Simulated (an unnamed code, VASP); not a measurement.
**Cross-check of Al (Aluminum) between VASP and the unnamed code**

One calculation is typed for both programs; each brings its own data sets. How far apart do they land? The cell is taken from a series of runs on this material, whose earlier steps may have relaxed, scaled, displaced or heated it; both programs get it as it stands. Other levels of theory on this material are compared in a session of their own.

Method: plane waves, with VASP 6.6.1 beside it; PBEsol, in the unnamed code.

### 1. The starting structure

The structure is cubic, space group Fm-3m (No. 225). The conventional cell has a = 4.011 Å, b = 4.011 Å, c = 4.011 Å, α = 90.00°, β = 90.00°, γ = 90.00°. Al has 12 Al at 2.84 Å nearest.

### 2. VASP: elastic constants, PBEsol

Elastic constants are differences of stresses under small strains, so they test the stress and the mesh.

Lines of VASP's logs that name or quote its potential files are left out.

File INCAR:

```
SYSTEM = Al
PREC = Accurate
ENCUT = 500
EDIFF = 1E-08
NELM = 120
ISMEAR = 0
SIGMA = 0.1
LREAL = .FALSE.
ALGO = Normal
GGA = PS
NBANDS = 7
LORBIT = 11
LWAVE = .FALSE.
LCHARG = .FALSE.
ISIF = 3
IBRION = 6
NFREE = 2
POTIM = 0.015
NSW = 1
LASPH = .TRUE.
GGA_COMPAT = .FALSE.
KPAR = 2
```

File POSCAR:

```
Al
1.0
    0.0000000000      2.0056080457      2.0056080457
    2.0056080457      0.0000000000      2.0056080457
    2.0056080457      2.0056080457      0.0000000000
Al
1
Direct
    0.0000000000      0.0000000000      0.0000000000
```

File KPOINTS:

```
Automatic mesh
0
Gamma
14 14 14
0 0 0
```

The projector-augmented-wave data sets are Al (PBE family, release 64).

The run is started by

```
> mpirun -np 2 vasp_std
```

Numbers of over 12 decimals in the logs are rounded to 6 here.

The log of the run:

```text
[banner, memory and clock lines left out]
running    2 mpi-ranks, on    1 nodes
 distrk:  each k-point on    1 cores,    2 groups
 distr:  one band on    1 cores,    1 groups

 POSCAR found type information on POSCAR Al
 POSCAR found :  1 types and       1 ions
|                                                                             |
|               ----> ADVICE to this user running VASP <----                  |
|                                                                             |
|     You enforced a specific xc type in the INCAR file but a different       |
|     [... a line on the potential file left out ...]
|     I HOPE YOU KNOW WHAT YOU ARE DOING!                                     |
|                                                                             |

 LDA part: xc-table for (Slater+PW92), standard interpolation
 POSCAR, INCAR and KPOINTS ok, starting setup
 FFT: planning ... GRIDC
 FFT: planning ... GRID_SOFT
 FFT: planning ... GRID
 WAVECAR not read
 entering main loop
       N       E                     dE             d eps       ncg     rms          rms(c)
DAV:   1    -0.250551086583E+01   -0.25055E+01   -0.85884E+02  1477   0.230E+02
DAV:   2    -0.410375251105E+01   -0.15982E+01   -0.15301E+01  1932   0.218E+01
DAV:   3    -0.411535159272E+01   -0.11599E-01   -0.11598E-01  2079   0.197E+00
DAV:   4    -0.411538227407E+01   -0.30681E-04   -0.30681E-04  2170   0.798E-02
DAV:   5    -0.411538227754E+01   -0.34762E-08   -0.45385E-08  2058   0.106E-03    0.144E+00
DAV:   6    -0.409790700145E+01    0.17475E-01   -0.21577E-03  1974   0.221E-01    0.816E-01
DAV:   7    -0.408611522944E+01    0.11792E-01   -0.58924E-03  1834   0.354E-01    0.172E-01
DAV:   8    -0.408609921392E+01    0.16016E-04   -0.23515E-05  2163   0.375E-02    0.100E-02
DAV:   9    -0.408609849926E+01    0.71466E-06   -0.35320E-07  1988   0.307E-03    0.862E-04
DAV:  10    -0.408609823205E+01    0.26721E-06   -0.42897E-09  2296   0.443E-04    0.523E-04
DAV:  11    -0.408609823150E+01    0.55388E-09   -0.35091E-11  1386   0.405E-05
   1 F= -.40860982E+01 E0= -.40849052E+01  d E =-.238601E-02
[... from here on, the cycles between the ionic steps are left out ...]
   2 F= -.40848877E+01 E0= -.40835868E+01  d E =-.260176E-02
   3 F= -.40845856E+01 E0= -.40834959E+01  d E =-.217923E-02
   4 F= -.40848877E+01 E0= -.40835868E+01  d E =-.260176E-02
   5 F= -.40845856E+01 E0= -.40834959E+01  d E =-.217923E-02
   6 F= -.40848877E+01 E0= -.40835868E+01  d E =-.260176E-02
   7 F= -.40845856E+01 E0= -.40834959E+01  d E =-.217923E-02
   8 F= -.40861234E+01 E0= -.40848727E+01  d E =-.250129E-02
   9 F= -.40861234E+01 E0= -.40848727E+01  d E =-.250129E-02
  10 F= -.40861233E+01 E0= -.40848727E+01  d E =-.250129E-02
  11 F= -.40861234E+01 E0= -.40848727E+01  d E =-.250129E-02
  12 F= -.40861234E+01 E0= -.40848727E+01  d E =-.250129E-02
  13 F= -.40861234E+01 E0= -.40848727E+01  d E =-.250129E-02
  14 F= -.40860982E+01 E0= -.40849052E+01  d E =-.238601E-02
 Finite differences progress:
  Degree of freedom:   7/  7
  Displacement:        1/  2
  Total:              13/ 14
 bond charge predicted
       N       E                     dE             d eps       ncg     rms          rms(c)
DAV:   1    -0.408609248766E+01    0.57530E-05   -0.59286E-02  1547   0.155E+00    0.493E-02
DAV:   2    -0.408611258571E+01   -0.20098E-04   -0.39304E-04  2205   0.143E-01    0.311E-02
DAV:   3    -0.408609821467E+01    0.14371E-04   -0.25266E-05  1792   0.205E-02    0.118E-03
DAV:   4    -0.408609823046E+01   -0.15782E-07   -0.33727E-07  2072   0.396E-03    0.753E-04
DAV:   5    -0.408609824129E+01   -0.10832E-07   -0.30040E-08  2100   0.674E-04    0.219E-05
DAV:   6    -0.408609824101E+01    0.27681E-09   -0.25751E-10  1428   0.111E-04
  15 F= -.40860982E+01 E0= -.40849052E+01  d E =-.238601E-02
 Finite differences progress:
  Degree of freedom:   7/  7
  Displacement:        2/  2
  Total:              14/ 14
```

Hardware: 2 MPI ranks of Intel Xeon Platinum 8259CL at 2.50GHz (Skylake/Cascade Lake), shared host.

Parts of OUTCAR (step 2):

```text
ion  position               nearest neighbor table
   1  0.000  0.000  0.000-

  LATTYP: Found a face centered cubic cell.
 ALAT       =     4.0112160914

 Subroutine GETGRP returns: Found 48 space group operations
 (whereof 48 operations were pure point group operations)

The static configuration has the point symmetry O_h .

 Found    104 irreducible k-points:

   k-points           NKPTS =    104   k-points in BZ     NKDIM =    104   number of bands    NBANDS=      7

   dimension x,y,z NGX =    24 NGY =   24 NGZ =   24
   dimension x,y,z NGXF=    48 NGYF=   48 NGZF=   48

   ENCUT  =  500.0 eV  36.75 Ry    6.06 a.u.   5.17  5.17  5.17*2*pi/ulx,y,z

   NELECT =       3.0000    total number of electrons

 k-points in reciprocal lattice and weights: Automatic mesh
   0.00000000  0.00000000  0.00000000       0.000
   0.07142857  0.00000000  0.00000000       0.003
   0.14285714  0.00000000  0.00000000       0.003
   0.21428571  0.00000000  0.00000000       0.003
   0.28571429  0.00000000  0.00000000       0.003
   0.35714286  0.00000000  0.00000000       0.003
   0.42857143  0.00000000  0.00000000       0.003
   0.50000000  0.00000000  0.00000000       0.001
   0.07142857  0.07142857  0.00000000       0.002
[...]
-0.28571429  0.42857143  0.21428571       0.009
  -0.28571429  0.50000000  0.21428571       0.004

 average (electrostatic) potential at core
       1 -72.0596

 E-fermi :   8.1453

 k-point     1 :       0.0000    0.0000    0.0000
  band No.  band energies     occupation
      1      -3.1009      2.00000
      2      20.9030      0.00000
      3      20.9030      0.00000
      4      20.9030      0.00000
      5      22.5646      0.00000
      6      22.5646      0.00000
    ...

 k-point     2 :       0.0714    0.0000    0.0000
  band No.  band energies     occupation
      1      -2.9601      2.00000
      2      18.7785      0.00000
      3      20.4724      0.00000
      4      20.4724      0.00000
      5      23.1707      0.00000
      6      23.2143      0.00000
    ...

 k-point     3 :       0.1429    0.0000    0.0000
  band No.  band energies     occupation
      1      -2.5389      2.00000
      2      15.8649      0.00000
      3      19.8508      0.00000
      4      19.8508      0.00000
      5      23.0658      0.00000
      6      24.3482      0.00000
    ...

  Total        0.0058473      0.0058473      0.0058473     -0.0000000      0.0000000     -0.0000000
  in kB        0.5806239      0.5806239      0.5806239     -0.0000000      0.0000000     -0.0000000
  external PRESSURE =       0.5806239 kB  Pullay stress =       0.0000000 kB

  energy-cutoff  :      500.00
  volume of cell :       16.13
      direct lattice vectors                 reciprocal lattice vectors
     0.000000000  2.005608046  2.005608046    -0.249300954  0.249300954  0.249300954
     2.005608046  0.000000000  2.005608046     0.249300954 -0.249300954  0.249300954
     2.005608046  2.005608046  0.000000000     0.249300954  0.249300954 -0.249300954

 POSITION                                       TOTAL-FORCE (eV/Angst)
 -----------------------------------------------------------------------------------
     -0.01500      0.00000      0.00000        -0.000000      0.000000     -0.000000
 -----------------------------------------------------------------------------------
    total drift:                               -0.000001      0.000000      0.000000

  FREE ENERGIE OF THE ION-ELECTRON SYSTEM (eV)
  ---------------------------------------------------
  free  energy   TOTEN  =        -4.0860982410 eV

  energy  without entropy=       -4.0837122307  energy(sigma->0) =       -4.08490524

  SYMMETRIZED ELASTIC MODULI (kBar)
 Direction    XX          YY          ZZ          XY          YZ          ZX
 --------------------------------------------------------------------------------
 XX        1233.8227    624.8944    624.8944      0.0000     -0.0000      0.0000
 YY         624.8944   1233.8227    624.8944      0.0000      0.0000     -0.0000
 ZZ         624.8944    624.8944   1233.8227     -0.0000     -0.0000     -0.0000
 XY           0.0000      0.0000     -0.0000     -9.5695      0.0000      0.0000
 YZ          -0.0000      0.0000     -0.0000      0.0000     -9.5695      0.0000
 ZX           0.0000     -0.0000     -0.0000      0.0000      0.0000     -9.5695
 --------------------------------------------------------------------------------

 Eigenvectors and eigenvalues of the dynamical matrix
 ----------------------------------------------------

   1 f/i=    0.000000 THz     0.000000 2PiTHz    0.000000 cm-1     0.000000 meV
             X         Y         Z           dx          dy          dz
      0.000000  0.000000  0.000000     0.215999    0.976394    0.000000

   2 f/i=    0.000000 THz     0.000000 2PiTHz    0.000000 cm-1     0.000000 meV
             X         Y         Z           dx          dy          dz
      0.000000  0.000000  0.000000    -0.976394    0.215999    0.000000

   3 f/i=    0.000000 THz     0.000000 2PiTHz    0.000000 cm-1     0.000000 meV
             X         Y         Z           dx          dy          dz
      0.000000  0.000000  0.000000     0.000000    0.000000    1.000000

 ELASTIC MODULI CONTR FROM IONIC RELAXATION (kBar)
 Direction    XX          YY          ZZ          XY          YZ          ZX
 --------------------------------------------------------------------------------
 XX           0.0000      0.0000      0.0000      0.0000      0.0000      0.0000
 YY           0.0000      0.0000      0.0000      0.0000      0.0000      0.0000
 ZZ           0.0000      0.0000      0.0000      0.0000      0.0000      0.0000
 XY           0.0000      0.0000      0.0000      0.0000      0.0000      0.0000
 YZ           0.0000      0.0000      0.0000      0.0000      0.0000      0.0000
 ZX           0.0000      0.0000      0.0000      0.0000      0.0000      0.0000
 --------------------------------------------------------------------------------

 TOTAL ELASTIC MODULI (kBar)
 Direction    XX          YY          ZZ          XY          YZ          ZX
 --------------------------------------------------------------------------------
 XX        1233.8227    624.8944    624.8944      0.0000     -0.0000      0.0000
 YY         624.8944   1233.8227    624.8944      0.0000      0.0000     -0.0000
 ZZ         624.8944    624.8944   1233.8227     -0.0000     -0.0000     -0.0000
 XY           0.0000      0.0000     -0.0000     -9.5695      0.0000      0.0000
 YZ          -0.0000      0.0000     -0.0000      0.0000     -9.5695      0.0000
 ZX           0.0000     -0.0000     -0.0000      0.0000      0.0000     -9.5695
 --------------------------------------------------------------------------------

 total charge
# of ion       s       p       d       tot
------------------------------------------
    1        0.426   0.349   0.000   0.775

[... 3 further parts left out ...]
```

Levels, forces or a CONTCAR printed for this step are those of its last displaced cell, not of the structure at rest.

(Continued in part 2 of 2.)

[Lines on the potential files, build, host, timing and source positions are cut from VASP's logs without a mark.]

[Logs are printed without paths, hosts, clocks, repeated set-up lines and the standing remarks that a program may print on its own settings, such as how far it seeks lower states.]

[Hosts, paths, dates, database ids (printed as entryN), source tags and the programs' standing remarks are cut or masked in the printed files.]

[VASP runs that did not converge can be left out without a line of their own.]
